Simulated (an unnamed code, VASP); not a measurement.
# H9C3NO2 (ionic liquid ethylammonium formate at 450 K): VASP beside the unnamed code

One calculation is typed for both programs; each brings its own data sets. How far apart do they land? Of the first pair: The structure shown is the start of the unnamed-code relaxation below; VASP solves that cell, so the two are compared at the walk's first step.

Calculated with the unnamed code; plane waves, with VASP 6.6.1 beside it; PBE with D3(BJ).

### 1. Set-up

The cell holds 225 atoms: 45 C, 15 N, 135 H and 30 O. Cell: a = 12.991 Å, b = 12.991 Å, c = 12.991 Å, α = 90.0°, β = 90.0°, γ = 90.0°. As first built, before any earlier steps moved the atoms or strained the cell (in the runner's words): 15 ethylammonium, 15 formate placed at random, at 1.03 g/cm^3; overlaps pushed apart, then 10 ps at 700 K with MMFF94 bonds, angles, torsions, charges and radii (Halgren, J. Comput. Chem. 17, 490 (1996)) in harmonic and 12-6 forms; charges of ions scaled by 0.8. Snapshot after 30 ps at 450 K and fixed volume.

### 2. The unnamed code: relaxation, PBE with D3(BJ)

The unnamed code runs on its default PAW (the set named soft_2) files.

The two programs are compared at the cell with which this relaxation starts, whose forces are those of its first step.

Input file input.yaml:

```yaml
crystal:
  lattice:
    - [12.99138, 0.0, 0.0]
    - [0.0, 12.99138, 0.0]
    - [0.0, 0.0, 12.99138]
  atoms:
    - { symbol: C, position: [0.81509, 0.85531, 0.54097] }
    - { symbol: C, position: [0.80339, 0.87107, 0.43427] }
    - { symbol: "N", position: [0.90208, 0.89577, 0.38294] }
    - { symbol: H, position: [0.78726, 0.92281, 0.57486] }
    - { symbol: H, position: [0.7626, 0.79491, 0.56119] }
    - { symbol: H, position: [0.89773, 0.83905, 0.56112] }
    - { symbol: H, position: [0.76751, 0.80283, 0.39794] }
    - { symbol: H, position: [0.75088, 0.93269, 0.41974] }
    - { symbol: H, position: [0.90098, 0.87198, 0.31044] }
    - { symbol: H, position: [0.96029, 0.85394, 0.42239] }
    - { symbol: H, position: [0.915, 0.97098, 0.39093] }
    - { symbol: C, position: [0.45737, 0.73377, 0.01293] }
    - { symbol: C, position: [0.55965, 0.73175, 0.965] }
    - { symbol: "N", position: [0.61503, 0.82924, 0.00495] }
    - { symbol: H, position: [0.46461, 0.7225, 0.09135] }
    - { symbol: H, position: [0.43057, 0.81079, 0.01197] }
    - { symbol: H, position: [0.39931, 0.67785, 0.98941] }
    - { symbol: H, position: [0.60311, 0.66321, 0.98693] }
    - { symbol: H, position: [0.55472, 0.73696, 0.88384] }
    - { symbol: H, position: [0.69135, 0.82584, 0.98674] }
    - { symbol: H, position: [0.60513, 0.82092, 0.08088] }
    - { symbol: H, position: [0.58757, 0.89964, 0.98103] }
    - { symbol: C, position: [0.48001, 0.5006, 0.17736] }
    - { symbol: C, position: [0.55272, 0.42419, 0.22414] }
    - { symbol: "N", position: [0.55932, 0.33495, 0.15475] }
    - { symbol: H, position: [0.51069, 0.55057, 0.12238] }
    - { symbol: H, position: [0.42098, 0.45801, 0.13455] }
    - { symbol: H, position: [0.44811, 0.55436, 0.23698] }
    - { symbol: H, position: [0.62951, 0.45546, 0.22156] }
    - { symbol: H, position: [0.52649, 0.3954, 0.29863] }
    - { symbol: H, position: [0.59973, 0.27942, 0.1953] }
    - { symbol: H, position: [0.59296, 0.35164, 0.08622] }
    - { symbol: H, position: [0.49705, 0.28726, 0.14539] }
    - { symbol: C, position: [0.45871, 0.32655, 0.53567] }
    - { symbol: C, position: [0.57281, 0.29313, 0.52397] }
    - { symbol: "N", position: [0.63445, 0.28661, 0.61668] }
    - { symbol: H, position: [0.41662, 0.25642, 0.55362] }
    - { symbol: H, position: [0.43909, 0.37739, 0.59522] }
    - { symbol: H, position: [0.41584, 0.36078, 0.47243] }
    - { symbol: H, position: [0.57603, 0.21951, 0.4876] }
    - { symbol: H, position: [0.61809, 0.34596, 0.48218] }
    - { symbol: H, position: [0.63491, 0.34878, 0.65723] }
    - { symbol: H, position: [0.70947, 0.27228, 0.59171] }
    - { symbol: H, position: [0.60561, 0.2173, 0.65705] }
    - { symbol: C, position: [0.71132, 0.13341, 0.85478] }
    - { symbol: C, position: [0.78334, 0.16954, 0.93862] }
    - { symbol: "N", position: [0.75685, 0.12641, 0.03921] }
    - { symbol: H, position: [0.71303, 0.04676, 0.86404] }
    - { symbol: H, position: [0.6326, 0.15318, 0.86321] }
    - { symbol: H, position: [0.73056, 0.152, 0.77154] }
    - { symbol: H, position: [0.86801, 0.15788, 0.91781] }
    - { symbol: H, position: [0.79372, 0.25152, 0.94239] }
    - { symbol: H, position: [0.79448, 0.16737, 0.09758] }
    - { symbol: H, position: [0.77924, 0.05111, 0.04562] }
    - { symbol: H, position: [0.67963, 0.13243, 0.04913] }
    - { symbol: C, position: [0.38626, 0.38272, 0.80804] }
    - { symbol: C, position: [0.38923, 0.39644, 0.9213] }
    - { symbol: "N", position: [0.29935, 0.35105, 0.96375] }
    - { symbol: H, position: [0.34608, 0.31295, 0.78784] }
    - { symbol: H, position: [0.35918, 0.45072, 0.77521] }
    - { symbol: H, position: [0.46548, 0.36884, 0.7823] }
    - { symbol: H, position: [0.4473, 0.35406, 0.96509] }
    - { symbol: H, position: [0.39742, 0.47942, 0.94416] }
    - { symbol: H, position: [0.25707, 0.41347, 0.95875] }
    - { symbol: H, position: [0.31225, 0.33114, 0.0354] }
    - { symbol: H, position: [0.27045, 0.28278, 0.93008] }
    - { symbol: C, position: [0.90746, 0.92423, 0.77351] }
    - { symbol: C, position: [0.99876, 0.85521, 0.75223] }
    - { symbol: "N", position: [0.02464, 0.78341, 0.84201] }
    - { symbol: H, position: [0.92299, 0.96456, 0.84365] }
    - { symbol: H, position: [0.88781, 0.97388, 0.71194] }
    - { symbol: H, position: [0.83338, 0.89804, 0.78656] }
    - { symbol: H, position: [0.98878, 0.79761, 0.68908] }
    - { symbol: H, position: [0.06419, 0.90044, 0.74335] }
    - { symbol: H, position: [0.96174, 0.7573, 0.8794] }
    - { symbol: H, position: [0.07934, 0.81071, 0.89148] }
    - { symbol: H, position: [0.05118, 0.722, 0.80155] }
    - { symbol: C, position: [0.88825, 0.60277, 0.41142] }
    - { symbol: C, position: [0.85939, 0.48858, 0.42564] }
    - { symbol: "N", position: [0.88374, 0.44763, 0.5332] }
    - { symbol: H, position: [0.8401, 0.65152, 0.45814] }
    - { symbol: H, position: [0.96371, 0.60873, 0.44462] }
    - { symbol: H, position: [0.89454, 0.61793, 0.33042] }
    - { symbol: H, position: [0.77492, 0.494, 0.42481] }
    - { symbol: H, position: [0.88826, 0.43409, 0.36916] }
    - { symbol: H, position: [0.8431, 0.49306, 0.58338] }
    - { symbol: H, position: [0.96286, 0.45446, 0.54158] }
    - { symbol: H, position: [0.86053, 0.37787, 0.54338] }
    - { symbol: C, position: [0.18346, 0.23152, 0.61178] }
    - { symbol: C, position: [0.07118, 0.22528, 0.64182] }
    - { symbol: "N", position: [0.02054, 0.1931, 0.54599] }
    - { symbol: H, position: [0.21332, 0.16334, 0.57192] }
    - { symbol: H, position: [0.19987, 0.29858, 0.55733] }
    - { symbol: H, position: [0.2323, 0.23499, 0.6835] }
    - { symbol: H, position: [0.05915, 0.16914, 0.70615] }
    - { symbol: H, position: [0.03656, 0.30126, 0.66341] }
    - { symbol: H, position: [0.94013, 0.18986, 0.54732] }
    - { symbol: H, position: [0.03512, 0.11508, 0.53319] }
    - { symbol: H, position: [0.04459, 0.2375, 0.48321] }
    - { symbol: C, position: [0.15459, 0.60824, 0.27297] }
    - { symbol: C, position: [0.18031, 0.70452, 0.21487] }
    - { symbol: "N", position: [0.14506, 0.70781, 0.1078] }
    - { symbol: H, position: [0.17182, 0.62609, 0.35841] }
    - { symbol: H, position: [0.07052, 0.58529, 0.27529] }
    - { symbol: H, position: [0.20412, 0.54523, 0.25848] }
    - { symbol: H, position: [0.15202, 0.77189, 0.25649] }
    - { symbol: H, position: [0.26815, 0.70056, 0.21895] }
    - { symbol: H, position: [0.18999, 0.66019, 0.06129] }
    - { symbol: H, position: [0.16249, 0.77871, 0.0788] }
    - { symbol: H, position: [0.06833, 0.69059, 0.09436] }
    - { symbol: C, position: [0.57888, 0.99013, 0.34816] }
    - { symbol: C, position: [0.49905, 0.95506, 0.26434] }
    - { symbol: "N", position: [0.42974, 0.03917, 0.24201] }
    - { symbol: H, position: [0.59625, 0.91973, 0.3971] }
    - { symbol: H, position: [0.65012, 0.02422, 0.32221] }
    - { symbol: H, position: [0.5455, 0.04686, 0.39795] }
    - { symbol: H, position: [0.53658, 0.93054, 0.19462] }
    - { symbol: H, position: [0.45001, 0.89012, 0.29321] }
    - { symbol: H, position: [0.41867, 0.0873, 0.30706] }
    - { symbol: H, position: [0.36242, 0.02173, 0.19857] }
    - { symbol: H, position: [0.47211, 0.09071, 0.19914] }
    - { symbol: C, position: [0.37644, 0.87222, 0.72594] }
    - { symbol: C, position: [0.34332, 0.98306, 0.71666] }
    - { symbol: "N", position: [0.395, 0.04081, 0.79611] }
    - { symbol: H, position: [0.37615, 0.84946, 0.64644] }
    - { symbol: H, position: [0.44427, 0.86358, 0.77263] }
    - { symbol: H, position: [0.31051, 0.8268, 0.76446] }
    - { symbol: H, position: [0.3609, 0.03041, 0.65834] }
    - { symbol: H, position: [0.25873, 0.99165, 0.72318] }
    - { symbol: H, position: [0.34578, 0.10576, 0.81342] }
    - { symbol: H, position: [0.46662, 0.06505, 0.77736] }
    - { symbol: H, position: [0.41186, 0.00746, 0.86544] }
    - { symbol: C, position: [0.41587, 0.58083, 0.50025] }
    - { symbol: C, position: [0.38582, 0.69172, 0.5187] }
    - { symbol: "N", position: [0.49085, 0.73323, 0.54885] }
    - { symbol: H, position: [0.47896, 0.56699, 0.44695] }
    - { symbol: H, position: [0.45522, 0.55704, 0.56734] }
    - { symbol: H, position: [0.35953, 0.52173, 0.47312] }
    - { symbol: H, position: [0.36941, 0.74017, 0.44281] }
    - { symbol: H, position: [0.32991, 0.70067, 0.58144] }
    - { symbol: H, position: [0.52089, 0.68678, 0.60588] }
    - { symbol: H, position: [0.50267, 0.80789, 0.56759] }
    - { symbol: H, position: [0.53176, 0.71657, 0.4862] }
    - { symbol: C, position: [0.11576, 0.1334, 0.30834] }
    - { symbol: C, position: [0.12307, 0.11246, 0.1998] }
    - { symbol: "N", position: [0.0193, 0.12859, 0.14837] }
    - { symbol: H, position: [0.09465, 0.2156, 0.30674] }
    - { symbol: H, position: [0.047, 0.0944, 0.34672] }
    - { symbol: H, position: [0.19111, 0.12111, 0.34696] }
    - { symbol: H, position: [0.17213, 0.16731, 0.15754] }
    - { symbol: H, position: [0.13862, 0.03144, 0.19111] }
    - { symbol: H, position: [0.00075, 0.20554, 0.13997] }
    - { symbol: H, position: [0.95548, 0.08603, 0.17564] }
    - { symbol: H, position: [0.04307, 0.09975, 0.07752] }
    - { symbol: C, position: [0.05255, 0.3952, 0.87305] }
    - { symbol: C, position: [0.95087, 0.44304, 0.84733] }
    - { symbol: "N", position: [0.89378, 0.44184, 0.94222] }
    - { symbol: H, position: [0.08339, 0.44276, 0.93713] }
    - { symbol: H, position: [0.03309, 0.31555, 0.88569] }
    - { symbol: H, position: [0.09397, 0.40564, 0.80423] }
    - { symbol: H, position: [0.94944, 0.52645, 0.82137] }
    - { symbol: H, position: [0.89968, 0.40534, 0.79146] }
    - { symbol: H, position: [0.90664, 0.38228, 0.98629] }
    - { symbol: H, position: [0.82244, 0.45866, 0.93123] }
    - { symbol: H, position: [0.91948, 0.51022, 0.98469] }
    - { symbol: O, position: [0.30979, 0.9033, 0.1209] }
    - { symbol: C, position: [0.25363, 0.91724, 0.04448] }
    - { symbol: O, position: [0.21543, 0.85064, 0.98304] }
    - { symbol: H, position: [0.21559, 0.99187, 0.03391] }
    - { symbol: O, position: [0.98093, 0.85472, 0.20022] }
    - { symbol: C, position: [0.93832, 0.88777, 0.12131] }
    - { symbol: O, position: [0.88953, 0.97243, 0.11234] }
    - { symbol: H, position: [0.95303, 0.84742, 0.04928] }
    - { symbol: O, position: [0.82393, 0.77132, 0.93874] }
    - { symbol: C, position: [0.83617, 0.68094, 0.97142] }
    - { symbol: O, position: [0.92074, 0.63979, 0.99645] }
    - { symbol: H, position: [0.76954, 0.62901, 0.97192] }
    - { symbol: O, position: [0.71549, 0.49224, 0.62411] }
    - { symbol: C, position: [0.66494, 0.54736, 0.68388] }
    - { symbol: O, position: [0.58447, 0.59743, 0.66995] }
    - { symbol: H, position: [0.70757, 0.57709, 0.75154] }
    - { symbol: O, position: [0.56018, 0.93123, 0.61234] }
    - { symbol: C, position: [0.59045, 0.02276, 0.60743] }
    - { symbol: O, position: [0.56279, 0.09491, 0.66454] }
    - { symbol: H, position: [0.6332, 0.03865, 0.53643] }
    - { symbol: O, position: [0.76883, 0.31335, 0.23433] }
    - { symbol: C, position: [0.84817, 0.33863, 0.18926] }
    - { symbol: O, position: [0.90349, 0.29931, 0.11687] }
    - { symbol: H, position: [0.86258, 0.42196, 0.20156] }
    - { symbol: O, position: [0.54932, 0.14971, 0.06468] }
    - { symbol: C, position: [0.48383, 0.08893, 0.01829] }
    - { symbol: O, position: [0.51697, 0.01536, 0.96481] }
    - { symbol: H, position: [0.40323, 0.08719, 0.03751] }
    - { symbol: O, position: [0.09098, 0.49976, 0.52493] }
    - { symbol: C, position: [0.12703, 0.44184, 0.45886] }
    - { symbol: O, position: [0.08199, 0.35944, 0.43605] }
    - { symbol: H, position: [0.21742, 0.4405, 0.44784] }
    - { symbol: O, position: [0.58562, 0.70758, 0.35952] }
    - { symbol: C, position: [0.6322, 0.70618, 0.27256] }
    - { symbol: O, position: [0.65048, 0.78581, 0.2179] }
    - { symbol: H, position: [0.66592, 0.62962, 0.24519] }
    - { symbol: O, position: [0.21372, 0.5652, 0.94888] }
    - { symbol: C, position: [0.20803, 0.61252, 0.86801] }
    - { symbol: O, position: [0.13356, 0.62164, 0.81136] }
    - { symbol: H, position: [0.29076, 0.63495, 0.83429] }
    - { symbol: O, position: [0.08208, 0.12515, 0.95577] }
    - { symbol: C, position: [0.15554, 0.108, 0.89559] }
    - { symbol: O, position: [0.2309, 0.16695, 0.87714] }
    - { symbol: H, position: [0.1549, 0.01727, 0.86642] }
    - { symbol: O, position: [0.36892, 0.21291, 0.31357] }
    - { symbol: C, position: [0.32618, 0.27994, 0.25397] }
    - { symbol: O, position: [0.34068, 0.303, 0.16136] }
    - { symbol: H, position: [0.26481, 0.33168, 0.29237] }
    - { symbol: O, position: [0.06993, 0.86474, 0.49193] }
    - { symbol: C, position: [0.13501, 0.92496, 0.52507] }
    - { symbol: O, position: [0.1218, 0.01832, 0.55063] }
    - { symbol: H, position: [0.20522, 0.88817, 0.54996] }
    - { symbol: O, position: [0.80423, 0.23292, 0.51716] }
    - { symbol: C, position: [0.79819, 0.18931, 0.43015] }
    - { symbol: O, position: [0.87049, 0.14104, 0.38217] }
    - { symbol: H, position: [0.71778, 0.17166, 0.40137] }
    - { symbol: O, position: [0.70209, 0.36422, 0.81613] }
    - { symbol: C, position: [0.6644, 0.40416, 0.89882] }
    - { symbol: O, position: [0.69384, 0.39684, 0.9906] }
    - { symbol: H, position: [0.58351, 0.43823, 0.89519] }
kpoints:
  mp_grid: { grid: [1, 1, 1] }
hamiltonian:
  xc: pbe
  dispersion: d3bj
scf:
  occupations: { method: fixed }
output:
  forces: true
relax:
  f_tol: 0.03
  max_steps: 200
  cell: {}
```

Launch:

```console
dft run input.yaml --threads 4 --pin off --max-ram 8192MiB --backend cpu --events-out ev --progress --plain --runs-dir out
```

Numbers of over 12 decimals in the logs are rounded to 6 here.

The log of the run:

```text
Engine: dft, x86_64-unknown-linux-gnu
Pseudopotentials: kind: paw
Pseudopotential: C, paw, valence charge 4, recommended cutoff 420 eV (normal), C.paw
Pseudopotential: N, paw, valence charge 5, recommended cutoff 420 eV (normal), N.paw
Pseudopotential: H, paw, valence charge 1, recommended cutoff 420 eV (normal), H.paw
Pseudopotential: O, paw, valence charge 6, recommended cutoff 420 eV (normal), O.paw
Functional definition: PBE
  parameter kappa = 0.804
  parameter beta = 0.066725
  exchange = pbe_x(kappa = kappa, mu = beta*pi^2/3)
  correlation = pbe_c(beta = beta)
Crystal: 225 atoms, lattice volume = 2192.633 Å³
Basis set: ecut = 420 eV, 42931 PW (Γ), exchange–correlation on 180×180×180 points (8 copies of the dense FFT grid, shifted against one another)
Bands: 510, of which v1, the nominal top of the filled ones, is band 285 counted from 1 (284 counted from 0)
Symmetry: 1 space group operations
Space group: P1 (ITA 1), of the structure as read, at distance tolerance 1.3e-4 Å
k-points: 1
Non-local potential: C, projectors of the file, l = 0: 2, l = 1: 2, l = 2: 1
Non-local potential: N, projectors of the file, l = 0: 2, l = 1: 2, l = 2: 1
Non-local potential: H, projectors of the file, l = 0: 2, l = 1: 1
Non-local potential: O, projectors of the file, l = 0: 2, l = 1: 2, l = 2: 1
PAW form: soft (Blöchl's): semilocal exchange-correlation on the pseudo side does not see the compensation charge
PAW one-centre angular grid: C, 110 points (default); XC on 64 Gauss nodes
PAW one-centre angular grid: N, 110 points (default); XC on 64 Gauss nodes
PAW one-centre angular grid: H, 110 points (default); XC on 64 Gauss nodes
PAW one-centre angular grid: O, 110 points (default); XC on 64 Gauss nodes
Initial density: superposition of atomic densities (neutral atoms: chi_scale 0, normalization atom), corrected by the library's trained network
Initial wavefunctions: pseudopotential atomic-orbital guess
Functional: x = pbe(κ = 0.804, μ = 0.219515), c = pbe(β = 0.066725)
SCF iter   1: F=—  HF=-36242.362426 eV  |F-HF|=—  |Δ(HF+E_count)|=         —  Δρ=4.74e-3  dr2=8.75e-1  ethr=1.77e-3  ⟨swp⟩=5.0  Hψ=1602  notcnv=0  defer=219
preconditioner: auto → Resta (q_TF=auto, 2.180 Å⁻¹)  ε∞=2.3  [insulator: Δε(μ)=3.866 eV  Ē_g=16.734 eV  n_scr=388 (ndim 8)  ℏωp=18.9 eV  f_vac=0.234  ε∞_Penn≈2.3]
SCF iter   2: F=—  HF=-36242.157835 eV  |F-HF|=—  |Δ(HF+E_count)|=   2.05e-1  Δρ=2.65e-3  dr2=1.97e-1  ethr=1.53e-4  ⟨swp⟩=2.0  Hψ=764  notcnv=0  defer=222
SCF iter   3: F=—  HF=-36242.123566 eV  |F-HF|=—  |Δ(HF+E_count)|=   3.43e-2  Δρ=1.57e-3  dr2=7.48e-2  ethr=3.46e-5  ⟨swp⟩=3.0  Hψ=578  notcnv=0  defer=85
automatic band count: iteration 3 solves 372 bands in place of 510: the levels show a gap, and the empty bands left out lie too high to hold charge; the band table lists the bands solved (type scf.n_extra_bands for more)
[...]
SCF iter  11: F=-36242.108806 eV  HF=-36242.108806 eV  |F-HF|=3.69e-8  |Δ(HF+E_count)|=   4.52e-8  Δρ=1.80e-6  dr2=6.56e-8  ethr=1.75e-11  ⟨swp⟩=4.0  Hψ=1111  notcnv=0
SCF 1 converged in 11 iterations: F = -36242.108806 eV  dr2 = 6.56e-8
[...]
relax step   1: F+E_penalty+E_count = -36242.10880645 eV  Δ(F+E_penalty+E_count) = +0.000e0 eV  max|allowed force component| = 4.180e0 eV/Å  Δτ_max = 0.0000 Å  P = +2.726 GPa  Ω = 2192.633 Å³  (11 SCF iters, dr2 threshold 1.00e-7 eV, accepted)
[...]
- { symbol: H, position: [0.391533, 0.119657, 0.283008] }
    - { symbol: H, position: [0.360375, 0.00410525, 0.214460] }
    - { symbol: H, position: [0.460757, 0.074021, 0.175684] }
    - { symbol: C, position: [0.330446, 0.837458, 0.743443] }
    - { symbol: C, position: [0.322782, 0.943778, 0.696069] }
    - { symbol: N, position: [0.371945, 0.025285, 0.761560] }
    - { symbol: H, position: [0.291359, 0.779787, 0.695890] }
    - { symbol: H, position: [0.411450, 0.810225, 0.746842] }
    - { symbol: H, position: [0.294079, 0.837984, 0.822072] }
    - { symbol: H, position: [0.364045, -0.057243, 0.620005] }
    - { symbol: H, position: [0.242666, 0.970071, 0.685574] }
[...]
- { symbol: C, position: [0.385116, 0.647534, 0.479339] }
    - { symbol: C, position: [0.426455, 0.754587, 0.460819] }
    - { symbol: N, position: [0.537441, 0.760330, 0.485234] }
[...]
- { symbol: C, position: [0.083397, 0.180994, 0.303941] }
    - { symbol: C, position: [0.104943, 0.126256, 0.198848] }
    - { symbol: N, position: [0.011240, 0.126540, 0.135862] }
[...]
- { symbol: C, position: [0.042832, 0.392552, 0.878175] }
    - { symbol: C, position: [0.927643, 0.388435, 0.863826] }
    - { symbol: N, position: [0.871362, 0.421478, 0.963620] }
[...]
- { symbol: O, position: [0.284137, 0.918163, 0.153899] }
[...]
- { symbol: O, position: [0.191395, 0.883418, 1.013496] }
[...]
- { symbol: O, position: [0.969942, 0.826495, 0.180494] }
[...]
- { symbol: O, position: [0.876076, 0.967608, 0.137067] }
[...]
- { symbol: O, position: [0.830712, 0.762209, 0.905425] }
[...]
- { symbol: O, position: [0.912924, 0.623517, 0.971638] }
[...]
- { symbol: O, position: [0.692886, 0.568532, 0.583272] }
[...]
- { symbol: O, position: [0.577597, 0.676101, 0.673721] }
[...]
- { symbol: C, position: [0.319496, 0.297664, 0.296399] }
[...]
- { symbol: H, position: [0.256178, 0.351837, 0.329100] }
[...]
- { symbol: C, position: [0.168193, 0.931978, 0.472453] }
[...]
- { symbol: H, position: [0.251446, 0.949306, 0.457244] }
    - { symbol: O, position: [0.820659, 0.221360, 0.546564] }
    - { symbol: C, position: [0.804188, 0.168114, 0.462570] }
    - { symbol: O, position: [0.861916, 0.097769, 0.421073] }
    - { symbol: H, position: [0.731195, 0.188619, 0.423895] }
    - { symbol: O, position: [0.676909, 0.386680, 0.814462] }
    - { symbol: C, position: [0.625563, 0.427500, 0.891197] }
    - { symbol: O, position: [0.650529, 0.424863, 0.985692] }
    - { symbol: H, position: [0.552102, 0.471526, 0.876080] }
```

It took 17 min on 4 threads of Intel Xeon Platinum 8488C (Sapphire Rapids), shared host; peak memory 3 GiB.

In the SCF lines HF is the Harris–Foulkes energy and dr2 the Hartree energy of the density residual, in eV; the loop may stop once dr2 is under the threshold and the program's other checks hold. Hψ counts applications of the Hamiltonian.

(Part 1 of 2 ends here.)

[Lines on the potential files, build, host, timing and source positions are cut from VASP's logs without a mark.]

[Logs are printed without paths, hosts, clocks, repeated set-up lines and the standing remarks that a program may print on its own settings, such as how far it seeks lower states.]

[Hosts, paths, dates, database ids (printed as entryN), source tags and the programs' standing remarks are cut or masked in the printed files.]

[VASP runs that did not converge can be left out without a line of their own.]

[The MMFF94 radii named for the starting cell were scaled by 0.96; in molecules described by MMFF94, hydrogen bound to N, O or S took a small fixed 12-6 site in their place.]
